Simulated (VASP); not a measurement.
# SrCd (R-3m) in VASP: single point with r2SCAN

Aim: the single point of SrCd with r2SCAN.

Program: VASP 6.6.1. These are calculated values, not measurements. Logs are shortened: lines on timing, memory, paths and dates and some standing lists are left out, and cuts for length are marked.

### Step 1. The cell of the first run

Symmetry: R-3m, No. 166, trigonal system. The conventional cell has a = 5.976 Å, b = 5.976 Å, c = 6.221 Å, α = 90.00°, β = 90.00°, γ = 120.00°. Within 4.1 Å of Sr (site symmetry -3m) lie 8 Cd at 3.11 to 3.60 Å and 6 Sr at 4.03 Å. Cd (site symmetry -3m) has 8 Sr at 3.11 to 3.60 Å and 6 Cd at 4.03 Å within 4.1 Å.

### Step 2. Single point, r2SCAN

POSCAR

```
SrCd
1.0
    4.0145439810     -0.2112917885     -0.2112917885
   -0.2112917885      4.0145439810     -0.2112917885
   -0.2112917885     -0.2112917885      4.0145439810
Sr Cd
1 1
Direct
    0.5000000000      0.5000000000      0.5000000000
    0.0000000000      0.0000000000      0.0000000000
```

INCAR.step1

```
SYSTEM = SrCd
PREC     = Accurate       ! precision mode
ENCUT    = 520            ! plane-wave cutoff, eV
ISMEAR   = 0              ! smearing method
SIGMA    = 0.15           ! smearing width, eV
LREAL    = .False.        ! projectors in reciprocal space
LASPH    = .True.         ! aspherical terms in the spheres
NELM     = 100            ! most SCF steps
NBANDS   = 18             ! bands
GGA      = PE             ! functional
ALGO     = Normal         ! electronic algorithm
EDIFF    = 1E-4           ! SCF threshold, eV
LWAVE    = .True.         ! write WAVECAR
LCHARG   = .False.        ! write CHGCAR
```

INCAR.step2

```
SYSTEM = SrCd
PREC     = Accurate       ! precision mode
ENCUT    = 520            ! plane-wave cutoff, eV
EDIFF    = 1E-6           ! SCF threshold, eV
ISMEAR   = 0              ! smearing method
SIGMA    = 0.15           ! smearing width, eV
LREAL    = .False.        ! projectors in reciprocal space
LASPH    = .True.         ! aspherical terms in the spheres
NELM     = 100            ! most SCF steps
ALGO     = Normal         ! electronic algorithm
ISIF     = 2              ! what is computed and relaxed
LWAVE    = .False.        ! write WAVECAR
LCHARG   = .False.        ! write CHGCAR
METAGGA  = R2SCAN         ! meta-GGA
LMIXTAU  = .True.       
NBANDS   = 18             ! bands
ISTART   = 1
```

KPOINTS

```
Automatic mesh
0
Gamma
  14 14 14
  0 0 0
```

Potentials or basis: VASP PAW PBE potentials, release 64 (Sr_sv, Cd).

Started as:

```bash
$ cat potpaw_PBE.64/Sr_sv/POTCAR potpaw_PBE.64/Cd/POTCAR > POTCAR
$ cp INCAR.step1 INCAR
$ mpirun -np 1 vasp_std > vasp.out
$ cp INCAR.step2 INCAR
$ mpirun -np 1 vasp_std > vasp.out
```

OUTCAR:

```text
SYSTEM = SrCd
   PREC = Accurate
   ENCUT = 520
   EDIFF = 1E-6
   ISMEAR = 0
   LREAL = .False.
   LASPH = .True.
   NELM = 100
   ISIF = 2
   METAGGA = R2SCAN
   ISTART = 1

 ion  position               nearest neighbor table
   1  0.500  0.500  0.500-   2 3.11   2 3.11   2 3.60   2 3.60   2 3.60   2 3.60   2 3.60   2 3.60

   2  0.000  0.000  0.000-   1 3.11   1 3.11   1 3.60   1 3.60   1 3.60   1 3.60   1 3.60   1 3.60

  LATTYP: Found a trigonal (rhomboedric) cell.
 ALAT       =     4.0256492414
 COS(alpha) =    -0.1019283747

  Lattice vectors:

 A1 = (   4.0145439810,  -0.2112917885,  -0.2112917885)
 A2 = (  -0.2112917885,   4.0145439810,  -0.2112917885)
 A3 = (  -0.2112917885,  -0.2112917885,   4.0145439810)

Analysis of symmetry for initial positions (statically):
=====================================================================
 Subroutine PRICEL returns:
 Original cell was already a primitive cell.

 Routine SETGRP: Setting up the symmetry group for a
 trigonal (rhombohedral) supercell.

 Subroutine GETGRP returns: Found 12 space group operations
 (whereof 12 operations were pure point group operations)
 out of a pool of 12 trial point group operations.

The static configuration has the point symmetry D_3d.

Analysis of symmetry for dynamics (positions and initial velocities):
=====================================================================
 Subroutine PRICEL returns:
 Original cell was already a primitive cell.

 Routine SETGRP: Setting up the symmetry group for a
 trigonal (rhombohedral) supercell.

 Subroutine GETGRP returns: Found 12 space group operations
 (whereof 12 operations were pure point group operations)
 out of a pool of 12 trial point group operations.

The dynamic configuration has the point symmetry D_3d.

 Subroutine INISYM returns: Found 12 space group operations
 (whereof 12 operations are pure point group operations),
 and found     1 'primitive' translations

----------------------------------------------------------------------------------------

                                     Primitive cell

  volume of cell :      64.1441

  direct lattice vectors                    reciprocal lattice vectors
     4.014543981 -0.211291788 -0.211291788     0.250559555  0.013919975  0.013919975
    -0.211291788  4.014543981 -0.211291788     0.013919975  0.250559555  0.013919975
    -0.211291788 -0.211291788  4.014543981     0.013919975  0.013919975  0.250559555

  length of vectors
     4.025649241  4.025649241  4.025649241     0.251331697  0.251331697  0.251331697

  position of ions in fractional coordinates (direct lattice)
     0.500000000  0.500000000  0.500000000
     0.000000000  0.000000000  0.000000000

  ion indices of the primitive-cell ions
   primitive index   ion index
                 1           1
                 2           2

----------------------------------------------------------------------------------------

 KPOINTS: Automatic mesh

Automatic generation of k-mesh.
 Grid dimensions read from file:
 generate k-points for:   14   14   14

 Generating k-lattice:

  Cartesian coordinates                     Fractional coordinates (reciprocal lattice)
     0.017897111  0.000994284  0.000994284     0.071428571 -0.000000000  0.000000000
     0.000994284  0.017897111  0.000994284    -0.000000000  0.071428571  0.000000000
     0.000994284  0.000994284  0.017897111     0.000000000  0.000000000  0.071428571

  Length of vectors
     0.017952264  0.017952264  0.017952264

  Shift w.r.t. Gamma in fractional coordinates (k-lattice)
     0.000000000  0.000000000  0.000000000

 Subroutine IBZKPT returns following result:
 ===========================================

 Found    288 irreducible k-points:

 Following reciprocal coordinates:
            Coordinates               Weight
  0.000000  0.000000  0.000000      1.000000
  0.071429 -0.000000 -0.000000      6.000000
  0.142857 -0.000000 -0.000000      6.000000
  0.214286 -0.000000 -0.000000      6.000000
  0.285714 -0.000000 -0.000000      6.000000
  0.357143 -0.000000 -0.000000      6.000000
[... 16 lines left out ...]
  0.214286  0.142857 -0.000000     12.000000
  0.285714  0.142857 -0.000000     12.000000
 [... further k-points ...]
   k-points           NKPTS =    288   k-points in BZ     NKDIM =    288   number of bands    NBANDS=     18
   number of dos      NEDOS =    301   number of ions     NIONS =      2
   total plane-waves  NPLWV =  27000
   dimension x,y,z NGX =    30 NGY =   30 NGZ =   30
   dimension x,y,z NGXF=    60 NGYF=   60 NGZF=   60
   ions per type =               1   1
   NGX,Y,Z   is equivalent  to a cutoff of  12.39, 12.39, 12.39 a.u.
   NGXF,Y,Z  is equivalent  to a cutoff of  24.78, 24.78, 24.78 a.u.
 SYSTEM =  SrCd
   PREC   = accura    normal or accurate (medium, high low for compatibility)
   ISTART =      1    job   : 0-new  1-cont  2-samecut
   ICHARG =      0    charge: 1-file 2-atom 10-const
   ISPIN  =      1    spin polarized calculation?
   LNONCOLLINEAR =      F non collinear calculations
   LSORBIT =      F    spin-orbit coupling
   LASPH  =      T    aspherical Exc in radial PAW
   ENCUT  =  520.0 eV  38.22 Ry    6.18 a.u.   7.49  7.49  7.49*2*pi/ulx,y,z
   NELM   =    100;   NELMIN=  2; NELMDL=  0     # of ELM steps
   EDIFF  = 0.1E-05   stopping-criterion for ELM
   LREAL  =      F    real-space projection
   EDIFFG = 0.1E-04   stopping-criterion for IOM
   NSW    =      0    number of steps for IOM
   IBRION =     -1    ionic relax: 0-MD 1-quasi-New 2-CG
   NFREE  =      0    steps in history (QN), initial steepest desc. (CG)
   ISIF   =      2    stress and relaxation
   ISYM   =      2    0-nonsym 1-usesym 2-fastsym
   POTIM  = 0.5000    time-step for ionic-motion
   TEBEG  =    0.0;   TEEND  =   0.0 temperature during run
   PSTRESS=    0.0 pullay stress
   NELECT =      22.0000    total number of electrons
   NUPDOWN=      -1.0000    fix difference up-down
   EMIN   =  10.00;   EMAX   =-10.00  energy-range for DOS
   EFERMI =   0.00;   METHOD = LEGACY
   ISMEAR =     0;   SIGMA  =   0.15  broadening in eV -4-tet -1-fermi 0-gaus
   EFERMI_NEDOS =   21; number of points for ismear=-14 and -15
   IALGO  =     38    algorithm
   IMIX   =      4    mixing-type and parameters
     AMIX     =   0.40;   BMIX     =  1.00
     AMIX_MAG =   1.60;   BMIX_MAG =  1.00
  volume/ion in A,a.u.               =      32.07       216.43
  Fermi-wavevector in a.u.,A,eV,Ry     =   1.145944  2.165521 17.867009  1.313188
  Thomas-Fermi vector in A             =   2.282631
   LORBIT       =      0    0 simple, 1 ext, 2 COOP (PROOUT), +10 PAW based schemes
   METAGGA = R2SCAN    functional components
   LHFCALC =     F    Hartree Fock is set to
   AEXX    =    0.0000 exact exchange contribution
   IVDW    =     0    specifies the selected vdW correction
   LEPSILON=     F    determine dielectric tensor
   LRPA    =     F    only Hartree local field effects (RPA)
 non-spin polarized calculation
 Gauss-broadening in eV      SIGMA  =   0.15
  energy-cutoff  :      520.00
  volume of cell :       64.14
 maximum number of plane-waves:      1750
 NGX is ok and might be reduce to    30
   NGX = 15   NGY = 15   NGZ = 15

 number of electron      22.0000010 magnetization

 Free energy of the ion-electron system (eV)
  ---------------------------------------------------
  ext. energy  EPLUGINS =         0.00000000
  ---------------------------------------------------
  free energy    TOTEN  =       -35.70583760 eV

  energy without entropy =      -35.69068326  energy(sigma->0) =      -35.69826043

 E-fermi :   2.3447     XC(G=0):  -9.7133

 val. band max:        2.3433558956   @ k =  -0.2857   0.2857   0.0714
 cond. band min:       2.3467286976   @ k =   0.2857   0.2857   0.1429
 fundamental gap:      0.0033728020
 Fermi energy:         2.3446641799

 k-point     1 :       0.0000    0.0000    0.0000
  band No.  band energies     occupation
      1     -34.9648      2.00000
      2     -16.3694      2.00000
      3     -16.2653      2.00000
      4     -16.2653      2.00000
      5      -6.8608      2.00000
      6      -6.8608      2.00000
[... 10 lines left out ...]
     17       7.7948      0.00000
     18       7.7948      0.00000

 k-point     2 :       0.0714   -0.0000   -0.0000
  band No.  band energies     occupation
      1     -34.9643      2.00000
      2     -16.3732      2.00000
      3     -16.2725      2.00000
      4     -16.2645      2.00000
      5      -6.8592      2.00000
      6      -6.8531      2.00000
[... 10 lines left out ...]
     17       7.9391      0.00000
     18       7.9738      0.00000

 k-point     3 :       0.1429   -0.0000   -0.0000
  band No.  band energies     occupation
      1     -34.9626      2.00000
      2     -16.3872      2.00000
      3     -16.2892      2.00000
      4     -16.2624      2.00000
      5      -6.8548      2.00000
      6      -6.8416      2.00000
[... 10 lines left out ...]
     17       8.2822      0.00000
     18       8.6232      0.00000

 k-point     4 :       0.2143   -0.0000   -0.0000
  band No.  band energies     occupation
      1     -34.9603      2.00000
      2     -16.4157      2.00000
      3     -16.3045      2.00000
      4     -16.2593      2.00000
      5      -6.8483      2.00000
      6      -6.8313      2.00000
[... 10 lines left out ...]
     17       8.7304      0.00000
     18       9.3911      0.00000

 k-point     5 :       0.2857   -0.0000   -0.0000
  band No.  band energies     occupation
      1     -34.9577      2.00000
      2     -16.4551      2.00000
      3     -16.3130      2.00000
      4     -16.2558      2.00000
      5      -6.8412      2.00000
      6      -6.8205      2.00000
[... 10 lines left out ...]
     17       9.2398      0.00000
     18      10.1123      0.00000

 k-point     6 :       0.3571   -0.0000   -0.0000
  band No.  band energies     occupation
      1     -34.9553      2.00000
      2     -16.4939      2.00000
      3     -16.3169      2.00000
      4     -16.2527      2.00000
      5      -6.8349      2.00000
      6      -6.8113      2.00000
[... 307 lines left out ...]
 k-point    21 :      -0.0714    0.0714    0.0000
  band No.  band energies     occupation
      1     -34.9637      2.00000
      2     -16.3737      2.00000
      3     -16.2767      2.00000
      4     -16.2671      2.00000
      5      -6.8565      2.00000
      6      -6.8526      2.00000
[... 10 lines left out ...]
     17       8.2395      0.00000
     18       8.2562      0.00000

 k-point    22 :       0.1429    0.1429   -0.0000
  band No.  band energies     occupation
      1     -34.9603      2.00000
      2     -16.4069      2.00000
      3     -16.3037      2.00000
      4     -16.2725      2.00000
      5      -6.8350      2.00000
      6      -6.8118      2.00000
[... 10 lines left out ...]
     17       7.7928      0.00000
     18       9.0936      0.00000

 k-point    23 :       0.2143    0.1429   -0.0000
  band No.  band energies     occupation
      1     -34.9580      2.00000
      2     -16.4290      2.00000
      3     -16.3218      2.00000
      4     -16.2718      2.00000
      5      -6.8272      2.00000
      6      -6.8006      2.00000
[... 10 lines left out ...]
     17       8.2415      0.00000
     18       9.6138      0.00000

 k-point    24 :       0.2857    0.1429   -0.0000
  band No.  band energies     occupation
      1     -34.9554      2.00000
      2     -16.4609      2.00000
      3     -16.3338      2.00000
      4     -16.2689      2.00000
      5      -6.8222      2.00000
      6      -6.7971      2.00000
[... 10 lines left out ...]
     17       8.6466      0.00000
     18      10.0429      0.00000

 [... further k-points ...]

------------------------ aborting loop because EDIFF is reached ----------------------------------------

  FORCE on cell =-STRESS in cart. coord.  units (eV):
  Direction    XX          YY          ZZ          XY          YZ          ZX
  --------------------------------------------------------------------------------------
  -------------------------------------------------------------------------------------
  Total        0.7126262      0.7126262      0.7126262      1.3151302      1.3151302      1.3151302
  in kB       17.7998184     17.7998184     17.7998184     32.8490299     32.8490299     32.8490299
  external PRESSURE =      17.7998184 kB  Pullay stress =       0.0000000 kB

 VOLUME and BASIS-vectors are now :
 -----------------------------------------------------------------------------
  energy-cutoff  :      520.00
  volume of cell :       64.14
      direct lattice vectors                 reciprocal lattice vectors
     4.014543981 -0.211291788 -0.211291788     0.250559555  0.013919975  0.013919975
    -0.211291788  4.014543981 -0.211291788     0.013919975  0.250559555  0.013919975
    -0.211291788 -0.211291788  4.014543981     0.013919975  0.013919975  0.250559555

 POSITION                                       TOTAL-FORCE (eV/Angst)
 -----------------------------------------------------------------------------------
      1.79598      1.79598      1.79598        -0.000000     -0.000000      0.000000
      0.00000      0.00000      0.00000         0.000000      0.000000     -0.000000
 -----------------------------------------------------------------------------------
    total drift:                               -0.000000      0.000000      0.000000

  FREE ENERGIE OF THE ION-ELECTRON SYSTEM (eV)
  ---------------------------------------------------
  free  energy   TOTEN  =       -35.7058376030 eV

  energy  without entropy=      -35.6906832557  energy(sigma->0) =      -35.69826043
```

It took 12 min on 1 thread of Intel Xeon Platinum 8488C (Sapphire Rapids), shared host; peak memory 0.45 GiB.

Results:

```yaml
Free_energy: -35.7058 eV
Pressure: 1.8 GPa
Band_gap_on_the_k_mesh: zero (bands 11 and 12 overlap by 2.57 eV)
```

Stress tensor (GPa, compression positive):
```
1.78 3.28 3.28
3.28 1.78 3.28
3.28 3.28 1.78
```

Caveat: the PAW data sets were made with another functional, which shifts forces and pressure a little.
